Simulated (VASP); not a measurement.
# LaTl (Pm-3m) in VASP: single point with PBEsol

Aim: the single point of LaTl with PBEsol.

Program: VASP 6.6.1. These are calculated values, not measurements. Logs are shortened: lines on timing, memory, paths and dates and some standing lists are left out, and cuts for length are marked.

### Step 1. The cell of the first run

It takes space group Pm-3m (No. 221, cubic). The conventional cell has a = 3.936 Å, b = 3.936 Å, c = 3.936 Å, α = 90.00°, β = 90.00°, γ = 90.00°. La (site symmetry m-3m) has 8 Tl at 3.41 Å and 6 La at 3.94 Å within 4.5 Å. Tl (site symmetry m-3m) has 8 La at 3.41 Å and 6 Tl at 3.94 Å within 4.5 Å.

### Step 2. Single point, PBEsol

INCAR reads:

```
ALGO     = Normal         # electronic algorithm
EDIFF    = 1E-7           # SCF threshold, eV
ENCUT    = 520            # plane-wave cutoff, eV
GGA      = PS             # functional
ISIF     = 2              # what is computed and relaxed
ISMEAR   = -1             # smearing method
LASPH    = T              # aspherical terms in the spheres
LCHARG   = F              # write CHGCAR
LREAL    = F              # projectors in reciprocal space
LWAVE    = F              # write WAVECAR
NBANDS   = 19             # bands
NELM     = 60             # most SCF steps
PREC     = Accurate       # precision mode
SIGMA    = 0.1            # smearing width, eV
```

KPOINTS reads:

```
k-points
0
Gamma
  7 7 7
```

POSCAR reads:

```
LaTl
1.0
    3.9360000000      0.0000000000      0.0000000000
    0.0000000000      3.9360000000      0.0000000000
    0.0000000000      0.0000000000      3.9360000000
La Tl
1 1
Direct
    0.0000000000      0.0000000000      0.0000000000
    0.5000000000      0.5000000000      0.5000000000
```

Potentials or basis: VASP PAW PBE potentials, release 64 (La, Tl_d).

The run is started by

```
> cat potpaw_PBE.64/La/POTCAR potpaw_PBE.64/Tl_d/POTCAR > POTCAR
> mpirun -np 1 vasp_std > vasp.out
```

OUTCAR:

```text
EDIFF = 1E-7
   ENCUT = 520
   GGA = PS
   ISIF = 2
   ISMEAR = -1
   LASPH = T
   LREAL = F
   NELM = 60
   PREC = Accurate

 ion  position               nearest neighbor table
   1  0.000  0.000  0.000-   2 3.41   2 3.41   2 3.41   2 3.41   2 3.41   2 3.41   2 3.41   2 3.41

   2  0.500  0.500  0.500-   1 3.41   1 3.41   1 3.41   1 3.41   1 3.41   1 3.41   1 3.41   1 3.41

  LATTYP: Found a simple cubic cell.
 ALAT       =     3.9360000000

  Lattice vectors:

 A1 = (   3.9360000000,   0.0000000000,   0.0000000000)
 A2 = (   0.0000000000,   3.9360000000,   0.0000000000)
 A3 = (   0.0000000000,   0.0000000000,   3.9360000000)

Analysis of symmetry for initial positions (statically):
=====================================================================
 Subroutine PRICEL returns:
 Original cell was already a primitive cell.

 Routine SETGRP: Setting up the symmetry group for a
 simple cubic supercell.

 Subroutine GETGRP returns: Found 48 space group operations
 (whereof 48 operations were pure point group operations)
 out of a pool of 48 trial point group operations.

The static configuration has the point symmetry O_h .

Analysis of symmetry for dynamics (positions and initial velocities):
=====================================================================
 Subroutine PRICEL returns:
 Original cell was already a primitive cell.

 Routine SETGRP: Setting up the symmetry group for a
 simple cubic supercell.

 Subroutine GETGRP returns: Found 48 space group operations
 (whereof 48 operations were pure point group operations)
 out of a pool of 48 trial point group operations.

The dynamic configuration has the point symmetry O_h .

 Subroutine INISYM returns: Found 48 space group operations
 (whereof 48 operations are pure point group operations),
 and found     1 'primitive' translations

----------------------------------------------------------------------------------------

                                     Primitive cell

  volume of cell :      60.9769

  direct lattice vectors                    reciprocal lattice vectors
     3.936000000  0.000000000  0.000000000     0.254065041  0.000000000  0.000000000
     0.000000000  3.936000000  0.000000000     0.000000000  0.254065041  0.000000000
     0.000000000  0.000000000  3.936000000     0.000000000  0.000000000  0.254065041

  length of vectors
     3.936000000  3.936000000  3.936000000     0.254065041  0.254065041  0.254065041

  position of ions in fractional coordinates (direct lattice)
     0.000000000  0.000000000  0.000000000
     0.500000000  0.500000000  0.500000000

  ion indices of the primitive-cell ions
   primitive index   ion index
                 1           1
                 2           2

----------------------------------------------------------------------------------------

 KPOINTS: k-points

Automatic generation of k-mesh.
 Grid dimensions read from file:
 generate k-points for:    7    7    7

 Generating k-lattice:

  Cartesian coordinates                     Fractional coordinates (reciprocal lattice)
     0.036295006  0.000000000  0.000000000     0.142857143  0.000000000  0.000000000
     0.000000000  0.036295006  0.000000000     0.000000000  0.142857143  0.000000000
     0.000000000  0.000000000  0.036295006     0.000000000  0.000000000  0.142857143

  Length of vectors
     0.036295006  0.036295006  0.036295006

  Shift w.r.t. Gamma in fractional coordinates (k-lattice)
     0.000000000  0.000000000  0.000000000

 Subroutine IBZKPT returns following result:
 ===========================================

 Found     20 irreducible k-points:

 Following reciprocal coordinates:
            Coordinates               Weight
  0.000000  0.000000  0.000000      1.000000
  0.142857  0.000000  0.000000      6.000000
  0.285714  0.000000  0.000000      6.000000
  0.428571  0.000000  0.000000      6.000000
  0.142857  0.142857  0.000000     12.000000
  0.285714  0.142857  0.000000     24.000000
[... 12 lines left out ...]
  0.428571  0.428571  0.285714     24.000000
  0.428571  0.428571  0.428571      8.000000
   k-points           NKPTS =     20   k-points in BZ     NKDIM =     20   number of bands    NBANDS=     19
   number of dos      NEDOS =    301   number of ions     NIONS =      2
   total plane-waves  NPLWV =  27000
   dimension x,y,z NGX =    30 NGY =   30 NGZ =   30
   dimension x,y,z NGXF=    60 NGYF=   60 NGZF=   60
   ions per type =               1   1
   NGX,Y,Z   is equivalent  to a cutoff of  12.67, 12.67, 12.67 a.u.
   NGXF,Y,Z  is equivalent  to a cutoff of  25.34, 25.34, 25.34 a.u.
 SYSTEM =  unknown system
   PREC   = accura    normal or accurate (medium, high low for compatibility)
   ISTART =      0    job   : 0-new  1-cont  2-samecut
   ICHARG =      2    charge: 1-file 2-atom 10-const
   ISPIN  =      1    spin polarized calculation?
   LNONCOLLINEAR =      F non collinear calculations
   LSORBIT =      F    spin-orbit coupling
   LASPH  =      T    aspherical Exc in radial PAW
   ENCUT  =  520.0 eV  38.22 Ry    6.18 a.u.   7.32  7.32  7.32*2*pi/ulx,y,z
   NELM   =     60;   NELMIN=  2; NELMDL= -5     # of ELM steps
   EDIFF  = 0.1E-06   stopping-criterion for ELM
   LREAL  =      F    real-space projection
   EDIFFG = 0.1E-05   stopping-criterion for IOM
   NSW    =      0    number of steps for IOM
   IBRION =     -1    ionic relax: 0-MD 1-quasi-New 2-CG
   NFREE  =      0    steps in history (QN), initial steepest desc. (CG)
   ISIF   =      2    stress and relaxation
   ISYM   =      2    0-nonsym 1-usesym 2-fastsym
   POTIM  = 0.5000    time-step for ionic-motion
   TEBEG  =    0.0;   TEEND  =   0.0 temperature during run
   PSTRESS=    0.0 pullay stress
   NELECT =      24.0000    total number of electrons
   NUPDOWN=      -1.0000    fix difference up-down
   EMIN   =  10.00;   EMAX   =-10.00  energy-range for DOS
   EFERMI =   0.00;   METHOD = LEGACY
   ISMEAR =    -1;   SIGMA  =   0.10  broadening in eV -4-tet -1-fermi 0-gaus
   EFERMI_NEDOS =   21; number of points for ismear=-14 and -15
   IALGO  =     38    algorithm
   IMIX   =      4    mixing-type and parameters
     AMIX     =   0.40;   BMIX     =  1.00
     AMIX_MAG =   1.60;   BMIX_MAG =  1.00
  volume/ion in A,a.u.               =      30.49       205.75
  Fermi-wavevector in a.u.,A,eV,Ry     =   1.199748  2.267196 19.584172  1.439396
  Thomas-Fermi vector in A             =   2.335603
   LORBIT       =      0    0 simple, 1 ext, 2 COOP (PROOUT), +10 PAW based schemes
   GGA     = PS    functional components
   LHFCALC =     F    Hartree Fock is set to
   AEXX    =    0.0000 exact exchange contribution
   IVDW    =     0    specifies the selected vdW correction
   LEPSILON=     F    determine dielectric tensor
   LRPA    =     F    only Hartree local field effects (RPA)
 non-spin polarized calculation
  energy-cutoff  :      520.00
  volume of cell :       60.98
 maximum number of plane-waves:      1659
 NGX is ok and might be reduce to    30
   NGX = 15   NGY = 15   NGZ = 15

 number of electron      23.9999999 magnetization

 Free energy of the ion-electron system (eV)
  ---------------------------------------------------
  ext. energy  EPLUGINS =         0.00000000
  ---------------------------------------------------
  free energy    TOTEN  =        -8.92668173 eV

  energy without entropy =       -8.87456888  energy(sigma->0) =       -8.90062530

 E-fermi :   7.9554     XC(G=0): -10.3247

 val. band max:        7.8594966009   @ k =   0.4286   0.0000   0.0000
 cond. band min:       8.0277981058   @ k =   0.4286   0.1429   0.0000
 fundamental gap:      0.1683015048
 Fermi energy:         7.9554220871

 k-point     1 :       0.0000    0.0000    0.0000
  band No.  band energies     occupation
      1     -24.9996      2.00000
      2      -8.4833      2.00000
      3      -8.4833      2.00000
      4      -8.4833      2.00000
      5      -3.4419      2.00000
      6      -3.4419      2.00000
[... 11 lines left out ...]
     18       9.7074      0.00000
     19       9.9029      0.00000

 k-point     2 :       0.1429    0.0000    0.0000
  band No.  band energies     occupation
      1     -24.9920      2.00000
      2      -8.6064      2.00000
      3      -8.4783      2.00000
      4      -8.4783      2.00000
      5      -3.4365      2.00000
      6      -3.3980      2.00000
[... 11 lines left out ...]
     18       9.7209      0.00000
     19       9.9016      0.00000

 k-point     3 :       0.2857    0.0000    0.0000
  band No.  band energies     occupation
      1     -24.9750      2.00000
      2      -8.8669      2.00000
      3      -8.4670      2.00000
      4      -8.4670      2.00000
      5      -3.4242      2.00000
      6      -3.2999      2.00000
[... 11 lines left out ...]
     18       9.7596      0.00000
     19       9.8986      0.00000

 k-point     4 :       0.4286    0.0000    0.0000
  band No.  band energies     occupation
      1     -24.9613      2.00000
      2      -9.0620      2.00000
      3      -8.4580      2.00000
      4      -8.4580      2.00000
      5      -3.4144      2.00000
      6      -3.2837      2.00000
[... 11 lines left out ...]
     18       9.7919      0.00000
     19       9.8967      0.00000

 k-point     5 :       0.1429    0.1429    0.0000
  band No.  band energies     occupation
      1     -24.9846      2.00000
      2      -8.6159      2.00000
      3      -8.5767      2.00000
      4      -8.4714      2.00000
      5      -3.4139      2.00000
      6      -3.3747      2.00000
[... 11 lines left out ...]
     18       9.7388      0.00000
     19       9.8996      0.00000
[... 246 lines left out ...]
      2      -8.7720      2.00000
      3      -8.7550      2.00000
      4      -8.7550      2.00000
      5      -3.3775      2.00000
      6      -3.3089      2.00000
[... 11 lines left out ...]
     18       9.9521      0.00000
     19       9.9521      0.00000

 k-point    18 :       0.4286    0.2857    0.2857
  band No.  band energies     occupation
      1     -24.9161      2.00000
      2      -8.9317      2.00000
      3      -8.7439      2.00000
      4      -8.7296      2.00000
      5      -3.3883      2.00000
      6      -3.3244      2.00000
[... 11 lines left out ...]
     18       9.9360      0.00000
     19       9.9913      0.00000

 k-point    19 :       0.4286    0.4286    0.2857
  band No.  band energies     occupation
      1     -24.9035      2.00000
      2      -8.9071      2.00000
      3      -8.9049      2.00000
      4      -8.7198      2.00000
      5      -3.3587      2.00000
      6      -3.3133      2.00000
[... 11 lines left out ...]
     18       9.9501      0.00000
     19       9.9834      0.00000

 k-point    20 :       0.4286    0.4286    0.4286
  band No.  band energies     occupation
      1     -24.8908      2.00000
      2      -8.8943      2.00000
      3      -8.8943      2.00000
      4      -8.8904      2.00000
      5      -3.3088      2.00000
      6      -3.2791      2.00000
[... 11 lines left out ...]
     18       9.9638      0.00000
     19       9.9638      0.00000

------------------------ aborting loop because EDIFF is reached ----------------------------------------

  FORCE on cell =-STRESS in cart. coord.  units (eV):
  Direction    XX          YY          ZZ          XY          YZ          ZX
  --------------------------------------------------------------------------------------
  -------------------------------------------------------------------------------------
  Total       -0.2884833     -0.2884833     -0.2884833     -0.0000000      0.0000000      0.0000000
  in kB       -7.5799432     -7.5799432     -7.5799432     -0.0000000      0.0000000      0.0000000
  external PRESSURE =      -7.5799432 kB  Pullay stress =       0.0000000 kB

 VOLUME and BASIS-vectors are now :
 -----------------------------------------------------------------------------
  energy-cutoff  :      520.00
  volume of cell :       60.98
      direct lattice vectors                 reciprocal lattice vectors
     3.936000000  0.000000000  0.000000000     0.254065041  0.000000000  0.000000000
     0.000000000  3.936000000  0.000000000     0.000000000  0.254065041  0.000000000
     0.000000000  0.000000000  3.936000000     0.000000000  0.000000000  0.254065041

 POSITION                                       TOTAL-FORCE (eV/Angst)
 -----------------------------------------------------------------------------------
      0.00000      0.00000      0.00000         0.000000      0.000000      0.000000
      1.96800      1.96800      1.96800         0.000000      0.000000      0.000000
 -----------------------------------------------------------------------------------
    total drift:                                0.000000      0.000000      0.000000

  FREE ENERGIE OF THE ION-ELECTRON SYSTEM (eV)
  ---------------------------------------------------
  free  energy   TOTEN  =        -8.9266817259 eV

  energy  without entropy=       -8.8745688820  energy(sigma->0) =       -8.90062530
```

It took 58 s on 1 thread of Intel Xeon 8259CL, shared host; peak memory 0.19 GiB.

Results:

```
Free energy            : -8.9267 eV
Pressure               : -0.8 GPa
Band gap on the k mesh : zero (bands 12 and 13 overlap by 1.76 eV)
```

Caveat: the PAW data sets were made with another functional, which shifts forces and pressure a little; spin-orbit coupling is left out, which moves the levels of the heavy elements.

The gap in the log of VASP goes by the Fermi energy; the results here count the filled bands.